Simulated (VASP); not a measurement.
A run of VASP 6.6.1:

Contents of INCAR:

```
PREC     = Accurate       # precision mode
ENCUT    = 520            # plane-wave cutoff, eV
EDIFF    = 1E-7           # SCF threshold, eV
ISMEAR   = 0              # smearing method
SIGMA    = 0.05           # smearing width, eV
LREAL    = F              # projectors in reciprocal space
LASPH    = T              # aspherical terms in the spheres
NELM     = 100            # most SCF steps
ALGO     = Normal         # electronic algorithm
ISIF     = 2              # what is computed and relaxed
LWAVE    = F              # write WAVECAR
LCHARG   = F              # write CHGCAR
GGA      = PE             # functional
NBANDS   = 19             # bands
```

KPOINTS

```
regular mesh
0
Gamma
  8 8 8
```

Contents of POSCAR:

```
CaCl2
1.0
    0.0000000000      3.6446620939      2.8428364333
    3.6446620939      0.0000000000      2.8428364333
    3.6446620939      3.6446620939      0.0000000000
Ca Cl
1 2
Direct
    0.0000000000      0.0000000000      0.0000000000
    0.2500000000      0.2500000000      0.2500000000
    0.7500000000      0.7500000000      0.7500000000
```

Potentials or basis: VASP PAW PBE potentials, release 64 (Ca_sv, Cl).

Run with:

```bash
$ cat potpaw_PBE.64/Ca_sv/POTCAR potpaw_PBE.64/Cl/POTCAR > POTCAR
$ mpirun -np 1 vasp_std > vasp.out
```

Hardware: 1 thread of Intel(R) Xeon(R) Platinum 8259CL CPU @ 2.50GHz (Skylake/Cascade Lake), with other jobs on the host.

Question: How long does it take, and how much memory?

Answer: Run time: 93 s on 1 thread of Intel(R) Xeon(R) Platinum 8259CL CPU @ 2.50GHz (Skylake/Cascade Lake) (shared host), peak memory 0.26 GiB. Counts: scf iterations 15, k points 59.
